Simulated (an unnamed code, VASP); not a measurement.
# HfO2: VASP beside the unnamed code

Wanted: the spread between two codes on one cell, functional and k mesh. The cell is taken from a series of runs on this material, whose earlier steps may have relaxed, scaled, displaced or heated it; both programs get it as it stands. Other levels of theory on this material are compared in a session of their own.

Program: the unnamed code. Level of theory: plane waves, with VASP 6.6.1 beside it; r2SCAN. Results are calculated unless marked as measured.

## (1) The structure

It takes space group Fm-3m (No. 225, cubic). The conventional cell has a = 5.115 Å, b = 5.115 Å, c = 5.115 Å, α = 90.00°, β = 90.00°, γ = 90.00°. Hf has 8 O at 2.21 Å nearest. Nearest to O lie 4 Hf at 2.21 Å. Farther neighbours and most contacts between anions are not listed.

## (2) the unnamed code: single point, r2SCAN

The unnamed code runs on its default PAW (the set named soft_2) files.

With cell and atoms fixed, the geometry can't cause a difference; cores, projectors, grids and the points listed under the comparison can.

The input, input.yaml:

```yaml
crystal:
  lattice:
    - [0.0, 2.5575, 2.5575]
    - [2.5575, 0.0, 2.5575]
    - [2.5575, 2.5575, 0.0]
  atoms:
    - { symbol: Hf, position: [0.0, 0.0, 0.0] }
    - { symbol: O, position: [0.75, 0.75, 0.75] }
    - { symbol: O, position: [0.25, 0.25, 0.25] }
kpoints:
  mp_grid: { grid: [8, 8, 8] }
scf:
  occupations: { method: fixed }
hamiltonian:
  xc: r2scan
  pseudopotentials: { kind: paw }
output:
  optics:
    e_range: [0, 20]
    de: 0.05
    sigma: 0.1
    nscf_kmesh: { grid: [10, 10, 10] }
    bands: { spectra_wanted_up_to: 20 }
```

Run with:

```bash
dft run input.yaml --threads 4 --pin off --max-ram 8192MiB --backend cpu --events-out ev --progress --plain --runs-dir out
```

Numbers of over 12 decimals in the logs are rounded to 6 here.

Log:

```text
Engine: dft, aarch64-unknown-linux-gnu
Pseudopotentials: kind: paw
Pseudopotential: Hf, paw, valence charge 26, recommended cutoff 500 eV (meta_gga), Hf.paw
Pseudopotential: O, paw, valence charge 6, recommended cutoff 500 eV (meta_gga), O.paw
Functional definition: r2SCAN
  parameter k0 = 0.174
  parameter k1 = 0.065
  parameter a1 = 4.9479
  exchange = r2scan_x(k0 = k0, k1 = k1, a1 = a1)
  correlation = r2scan_c
Crystal: 3 atoms, lattice volume = 33.456 Å³
Basis set: ecut = 500 eV, 869 PW (Γ), exchange–correlation on 108×108×108 points (64 copies of the dense FFT grid, shifted against one another)
Bands: 23, of which v1, the nominal top of the filled ones, is band 19 counted from 1 (18 counted from 0)
Symmetry: 48 space group operations
Space group: Fm-3m (ITA 225), of the structure as read, at distance tolerance 3.2e-5 Å
k-points: 29 of 512
Non-local potential: Hf, projectors of the file, l = 0: 3, l = 1: 2, l = 2: 2, l = 3: 3
Non-local potential: O, projectors of the file, l = 0: 2, l = 1: 2, l = 2: 1
PAW form: soft (Blöchl's): semilocal exchange-correlation on the pseudo side does not see the compensation charge
PAW frozen core: Hf, regenerated for the run's functional (the file was generated under x = pbe(κ = 0.804, μ = 0.219515), c = pbe(β = 0.066725))
PAW frozen core: O, regenerated for the run's functional (the file was generated under x = pbe(κ = 0.804, μ = 0.219515), c = pbe(β = 0.066725))
PAW one-centre angular grid: Hf, 974 points (default); XC on 160 Gauss nodes
PAW one-centre angular grid: O, 302 points (default); XC on 160 Gauss nodes
Initial density: superposition of atomic densities (neutral atoms: chi_scale 0, normalization atom), corrected by the library's trained network
Initial wavefunctions: pseudopotential atomic-orbital guess
Functional: x = r2scan, c = r2scan; τ floored in thin density (d = 2e-4 eV/Å³)
SCF iter   1: F=—  HF=-16876.104419 eV  |F-HF|=—  |Δ(HF+E_count)|=         —  Δρ=1.18e-2  dr2=4.38e-2  dr2_τ=2.19e-1  ethr=1.77e-3  ⟨swp⟩=4.0  Hψ=2196  notcnv=0  defer=49
preconditioner: auto → none  [insulator: Δε(μ)=4.386 eV  Ē_g=19.175 eV  n_scr=14 (ndim 8)  ℏωp=38.5 eV  f_vac=0.068  ε∞_Penn≈5.0]
SCF iter   2: F=—  HF=-16876.160517 eV  |F-HF|=—  |Δ(HF+E_count)|=   5.61e-2  Δρ=6.45e-3  dr2=4.50e-3  dr2_τ=2.83e-3  ethr=1.15e-4  ⟨swp⟩=2.0  Hψ=1508  notcnv=0  defer=58
SCF iter   3: F=—  HF=-16876.160631 eV  |F-HF|=—  |Δ(HF+E_count)|=   1.14e-4  Δρ=2.44e-3  dr2=1.04e-3  dr2_τ=1.43e-4  ethr=1.19e-5  ⟨swp⟩=2.0  Hψ=1158  notcnv=0  defer=58
SCF iter   4: F=—  HF=-16876.161055 eV  |F-HF|=—  |Δ(HF+E_count)|=   4.24e-4  Δρ=1.52e-3  dr2=4.81e-4  dr2_τ=9.72e-5  ethr=2.74e-6  ⟨swp⟩=2.0  Hψ=1247  notcnv=0  defer=58
SCF iter   5: F=—  HF=-16876.160886 eV  |F-HF|=—  |Δ(HF+E_count)|=   1.69e-4  Δρ=2.83e-4  dr2=2.26e-5  dr2_τ=1.84e-6  ethr=1.26e-6  ⟨swp⟩=2.0  Hψ=1085  notcnv=0  defer=43
SCF iter   6: F=—  HF=-16876.160884 eV  |F-HF|=—  |Δ(HF+E_count)|=   1.98e-6  Δρ=8.13e-5  dr2=2.02e-6  dr2_τ=2.48e-7  ethr=5.95e-8  ⟨swp⟩=2.0  Hψ=1200  notcnv=0
SCF iter   7: F=—  HF=-16876.160884 eV  |F-HF|=—  |Δ(HF+E_count)|=   9.82e-8  Δρ=2.35e-5  dr2=1.41e-7  dr2_τ=8.06e-9  ethr=5.32e-9  ⟨swp⟩=2.0  Hψ=831  notcnv=0
SCF iter   8: F=—  HF=-16876.160884 eV  |F-HF|=—  |Δ(HF+E_count)|=   1.76e-9  Δρ=2.27e-6  dr2=1.36e-9  dr2_τ=1.09e-10  ethr=3.70e-10  ⟨swp⟩=2.0  Hψ=1089  notcnv=0
SCF iter   9: F=—  HF=-16876.160884 eV  |F-HF|=—  |Δ(HF+E_count)|=  3.57e-10  Δρ=2.99e-7  dr2=1.79e-11  dr2_τ=3.79e-12  ethr=3.57e-12  ⟨swp⟩=2.0  Hψ=1218  notcnv=0
SCF iter  10: F=-16876.160884 eV  HF=-16876.160884 eV  |F-HF|=1.46e-11  |Δ(HF+E_count)|=  7.28e-12  Δρ=4.69e-8  dr2=5.76e-13  dr2_τ=1.64e-13  ethr=1.00e-12  ⟨swp⟩=4.0  Hψ=2320  notcnv=0
SCF 1 converged in 10 iterations: F = -16876.160884 eV  dr2 = 5.76e-13
  greatest PAW one-centre occupation: 0.999 electrons in one spin orbital (limit 2), on the Hf atom at site 0 (counted from 0), in its partial waves of l = 3
NSCF: frozen V_eff on 47 k-points
NSCF: frozen V_eff on 1 k-points
[...]
output.optics: what the bands over the 39 summed would add to eps1, eps2 and the energy-loss function is held between a lower and an upper bound (7 Lanczos steps). eps1, eps2 and their loss function (loss_summed_bands) are given on every row as the summed bands alone make them. Along an axis, on a row where the two bounds hold the loss function to about 1 % of the greater of itself and 0.5 % of |1/eps|, its cell (loss_completed) is given, with the completed eps1 and eps2 that it is formed of (a cell that is left empty reads nan in the table and null in the record). The two bounds hold it so along every axis on all 401 rows up to 20.000 eV. [rest of the remark cut]
SCF converged after 10 iterations
Free energy (F): -16876.160884 eV
Harris-Foulkes:  -16876.160884 eV  (|F-HF|=1.46e-11)
Internal energy: -16876.160884 eV  (E = F + TS)
E sigma→0 (E₀):  -16876.160884 eV
Fermi energy:    15.162197 eV
--- Per-component energies (eV) ---
  E_band       = 3.192940
  E_kinetic    = 771.751986
  E_local      = -5813.699463  (includes V_loc(G=0)·N_el)
  E_nonlocal   = -1153.060616
  E_hartree    = 2661.242425
  E_xc         = -430.250824
  E_vxc        = -504.177000  (∫ρ·V_xc dr)
  E_paw        = -7270.296934  (= ΣΔE_a)
  E_vpaw       = 1352.343156  (= ΣTr[D̂ρ^β])
  E_aug_tail   = 0.002061  (compensation charges beyond the density's cutoff)
  E_vtau       = 27.547912  (kinetic-family band-sum trace: ∫τ·v_τ [+ j·A + Jᵃ·Aᵃ] dr)
  E_ewald      = -5642.107159
  E_core_change = 0.257640  (= ΣΔE_core)
  E_smearing   = -0.000000  (= −TS)
  E_closure    = -0.000000  (closes the sum)
  Σ components = -16876.160884   (vs F -16876.160884, Δ=0.00e0)
--- Band table (eV; the first three rows and the last of 29) ---
  k-point 0: bands = [... 15 lower, 9.8484, 14.5315, 14.5315, 14.5315, 19.4991, 19.4991, 21.3679, 25.8528]
  k-point 1: bands = [... 15 lower, 10.2585, 14.0815, 14.2655, 14.2655, 19.7582, 19.7582, 21.9690, 25.1792]
  k-point 2: bands = [... 15 lower, 11.2092, 13.1795, 13.7577, 13.7577, 20.1523, 20.1523, 22.5459, 24.7517]
  k-point 28: bands = [... 15 lower, 12.5694, 12.5694, 13.7567, 14.9503, 20.3309, 20.7065, 22.5540, 22.5540]
```

Run time: 16 s. Hardware: 4 threads of Arm Neoverse V1, shared host; peak memory 0.82 GiB.

## (3) VASP: single point, r2SCAN

The same cell, functional and mesh now go to VASP, with its own data sets.

Lines of VASP's logs that name or quote its potential files are left out.

The input, INCAR:

```
SYSTEM = HfO2
PREC = Accurate
ENCUT = 580
EDIFF = 1E-06
NELM = 120
ISMEAR = 0
SIGMA = 0.01
LREAL = .FALSE.
ALGO = Normal
METAGGA = R2SCAN
LASPH = .TRUE.
NBANDS = 17
LORBIT = 11
LWAVE = .FALSE.
LCHARG = .FALSE.
ISIF = 2
GGA_COMPAT = .FALSE.
EFERMI = MIDGAP
LMIXTAU = .TRUE.
```

The input, POSCAR:

```
HfO2
1.0
    0.0000000000      2.5575000000      2.5575000000
    2.5575000000      0.0000000000      2.5575000000
    2.5575000000      2.5575000000      0.0000000000
Hf O
1 2
Direct
    0.0000000000      0.0000000000      0.0000000000
    0.7500000000      0.7500000000      0.7500000000
    0.2500000000      0.2500000000      0.2500000000
```

The input, KPOINTS:

```
Automatic mesh
0
Gamma
8 8 8
0 0 0
```

PAW data sets: Hf_pv and O (PBE family, release 64).

Run with:

```bash
mpirun -np 1 vasp_std
```

Log:

```text
[banner, memory and clock lines left out]
running    1 mpi-ranks, on    1 nodes
 distrk:  each k-point on    1 cores,    1 groups
 distr:  one band on    1 cores,    1 groups

 POSCAR found type information on POSCAR HfO
 POSCAR found :  2 types and       3 ions
|                                                                             |
|               ----> ADVICE to this user running VASP <----                  |
|                                                                             |
|     You enforced a specific xc type in the INCAR file but a different       |
|     [... a line on the potential file left out ...]
|     I HOPE YOU KNOW WHAT YOU ARE DOING!                                     |
|                                                                             |

 LDA part: xc-table for (None), standard interpolation
 POSCAR, INCAR and KPOINTS ok, starting setup
 FFT: planning ... GRIDC
 FFT: planning ... GRID_SOFT
 FFT: planning ... GRID
 WAVECAR not read
 entering main loop
       N       E                     dE             d eps       ncg     rms          rms(c)
DAV:   1     0.570757953812E+02    0.57076E+02   -0.13704E+04   986   0.142E+03
DAV:   2    -0.762095845020E+02   -0.13329E+03   -0.12843E+03  1283   0.314E+02
DAV:   3    -0.806783669945E+02   -0.44688E+01   -0.44518E+01  1131   0.515E+01
DAV:   4    -0.807062052293E+02   -0.27838E-01   -0.27832E-01  1315   0.453E+00
DAV:   5    -0.807064117985E+02   -0.20657E-03   -0.20656E-03  1183   0.361E-01    0.486E+01
DAV:   6    -0.680426557573E+02    0.12664E+02   -0.13235E+01  1017   0.281E+01    0.378E+01
DAV:   7    -0.692415536411E+02   -0.11989E+01   -0.18745E+00  1159   0.121E+01    0.243E+01
DAV:   8    -0.665216550356E+02    0.27199E+01   -0.14160E+00  1000   0.135E+01    0.503E+00
DAV:   9    -0.682081443355E+02   -0.16865E+01   -0.82871E-01   997   0.928E+00    0.511E+00
DAV:  10    -0.685979696752E+02   -0.38983E+00   -0.73484E-01   997   0.687E+00    0.225E+00
DAV:  11    -0.684955292408E+02    0.10244E+00   -0.46199E-02   998   0.208E+00    0.136E+00
DAV:  12    -0.684973369484E+02   -0.18077E-02   -0.38901E-03  1254   0.618E-01    0.717E-01
DAV:  13    -0.684989407576E+02   -0.16038E-02   -0.57680E-03  1089   0.541E-01    0.145E-01
DAV:  14    -0.684984030272E+02    0.53773E-03   -0.31343E-04  1049   0.156E-01    0.236E-01
DAV:  15    -0.684988466761E+02   -0.44365E-03   -0.10103E-03  1038   0.226E-01    0.202E-02
DAV:  16    -0.684988629611E+02   -0.16285E-04   -0.34418E-05  1195   0.501E-02    0.119E-02
DAV:  17    -0.684988641173E+02   -0.11562E-05   -0.79735E-06  1047   0.274E-02    0.458E-03
DAV:  18    -0.684988672400E+02   -0.31227E-05   -0.10283E-06   731   0.971E-03    0.358E-03
DAV:  19    -0.684988674286E+02   -0.18856E-06   -0.38163E-07   539   0.506E-03
   1 F= -.68498867E+02 E0= -.68498867E+02  d E =0.000000E+00
```

OUTCAR, selected parts (step 3):

```text
ion  position               nearest neighbor table
   1  0.000  0.000  0.000-   2 2.21   2 2.21   2 2.21   2 2.21   3 2.21   3 2.21   3 2.21   3 2.21

  LATTYP: Found a face centered cubic cell.
 ALAT       =     5.1150000000

 Subroutine GETGRP returns: Found 48 space group operations
 (whereof 48 operations were pure point group operations)

The static configuration has the point symmetry O_h .

 Found     29 irreducible k-points:

   k-points           NKPTS =     29   k-points in BZ     NKDIM =     29   number of bands    NBANDS=     17

   dimension x,y,z NGX =    28 NGY =   28 NGZ =   28
   dimension x,y,z NGXF=    56 NGYF=   56 NGZF=   56

   ENCUT  =  580.0 eV  42.63 Ry    6.53 a.u.   7.10  7.10  7.10*2*pi/ulx,y,z

   NELECT =      22.0000    total number of electrons

 k-points in reciprocal lattice and weights: Automatic mesh
   0.00000000  0.00000000  0.00000000       0.002
   0.12500000  0.00000000  0.00000000       0.016
   0.25000000  0.00000000  0.00000000       0.016
   0.37500000  0.00000000  0.00000000       0.016
   0.50000000  0.00000000  0.00000000       0.008
   0.12500000  0.12500000  0.00000000       0.012
   0.25000000  0.12500000  0.00000000       0.047
   0.37500000  0.12500000  0.00000000       0.047
   0.50000000  0.12500000  0.00000000       0.047
[...]
-0.37500000  0.50000000  0.12500000       0.023
  -0.25000000  0.50000000  0.25000000       0.012

 average (electrostatic) potential at core
       1 -43.6425       2 -73.4809       3 -73.4809

 E-fermi :   5.7949

 k-point     1 :       0.0000    0.0000    0.0000
  band No.  band energies     occupation
    ...
      7      -1.5897      2.00000
      8      -1.5897      2.00000
      9       3.0631      2.00000
     10       3.0631      2.00000
     11       3.0631      2.00000
     12       8.0165      0.00000
     13       8.0165      0.00000
     14       9.9341      0.00000
     15      14.3408      0.00000
     16      14.3408      0.00000
    ...

 k-point     2 :       0.1250    0.0000    0.0000
  band No.  band energies     occupation
    ...
      7      -1.4417      2.00000
      8      -1.1934      2.00000
      9       2.6153      2.00000
     10       2.7989      2.00000
     11       2.7989      2.00000
     12       8.2764      0.00000
     13       8.2764      0.00000
     14      10.5363      0.00000
     15      13.6670      0.00000
     16      14.0818      0.00000
    ...

 k-point     3 :       0.2500    0.0000    0.0000
  band No.  band energies     occupation
    ...
      7      -1.0722      2.00000
      8      -0.2644      2.00000
      9       1.7220      2.00000
     10       2.2924      2.00000
     11       2.2924      2.00000
     12       8.6711      0.00000
     13       8.6711      0.00000
     14      11.0866      0.00000
     15      13.2658      0.00000
     16      13.6191      0.00000
    ...

  Total       -2.5634472     -2.5634472     -2.5634472      0.0000000      0.0000000     -0.0000000
  in kB     -122.7603261   -122.7603261   -122.7603261      0.0000000      0.0000000     -0.0000000
  external PRESSURE =    -122.7603261 kB  Pullay stress =       0.0000000 kB

  energy-cutoff  :      580.00
  volume of cell :       33.46
      direct lattice vectors                 reciprocal lattice vectors
     0.000000000  2.557500000  2.557500000    -0.195503421  0.195503421  0.195503421
     2.557500000  0.000000000  2.557500000     0.195503421 -0.195503421  0.195503421
     2.557500000  2.557500000  0.000000000     0.195503421  0.195503421 -0.195503421

 POSITION                                       TOTAL-FORCE (eV/Angst)
 -----------------------------------------------------------------------------------
      0.00000      0.00000      0.00000        -0.000000     -0.000000     -0.000000
      3.83625      3.83625      3.83625        -0.000000     -0.000000      0.000000
      1.27875      1.27875      1.27875         0.000000      0.000000     -0.000000
 -----------------------------------------------------------------------------------
    total drift:                                0.000000      0.000000      0.000000

  FREE ENERGIE OF THE ION-ELECTRON SYSTEM (eV)
  ---------------------------------------------------
  free  energy   TOTEN  =       -68.4988674286 eV

  energy  without entropy=      -68.4988674286  energy(sigma->0) =      -68.49886743

 total charge
# of ion       s       p       d       tot
------------------------------------------
    1        0.288   6.536   1.275   8.100
    2        1.562   3.566   0.000   5.128
    3        1.562   3.566   0.000   5.128
--------------------------------------------------
tot          3.412  13.668   1.275  18.356

[... 3 further parts left out ...]
```

The run ends at a pressure of -12.28 GPa.

## (4) Differences

Known differences besides the potentials themselves: VASP keeps PBE cores, the unnamed code makes them for the functional; fixed occupations in the unnamed code, narrow Gaussian smearing in VASP; the data sets hold 38 valence electrons in the unnamed code (on its default PAW (the set named soft_2) files) and 22 in VASP; the cutoff is 500 eV in the unnamed code and 580 eV in VASP. Total energies have different zeros and are not compared.

The two programs side by side:

```tsv
quantity	unnamed code	VASP	difference
gap on the k mesh (eV)	4.212	4.216	-0.004
```

A gap on the mesh is an upper bound, since the band edges may lie between its points; neither run holds spin-orbit coupling, which can move the band edges of a compound of Hf.

## (5) Summary of results

| Property | Result |
| --- | --- |
| difference in gap on the k mesh (single point, r2SCAN) | -0.0040 eV |

What this shows: The difference in gap on the k mesh is -0.0040 eV (single point, r2SCAN), within the 0.08 eV picked in this series as the mark of a large difference. The data sets hold unlike numbers of valence electrons (38 in the unnamed code and 22 in VASP), so part of the differences may come from the potentials. 3 further pairs of this series are not shown here. Such differences can come from data sets, numerical settings and the points named under the comparisons, not from the functional's error against experiment.

[Lines on the potential files, build, host, timing and source positions are cut from VASP's logs without a mark.]

[Logs are printed without paths, hosts, clocks, repeated set-up lines and the standing remarks that a program may print on its own settings, such as how far it seeks lower states.]

[Hosts, paths, dates, database ids (printed as entryN), source tags and the programs' standing remarks are cut or masked in the printed files.]

[VASP runs that did not converge can be left out without a line of their own.]
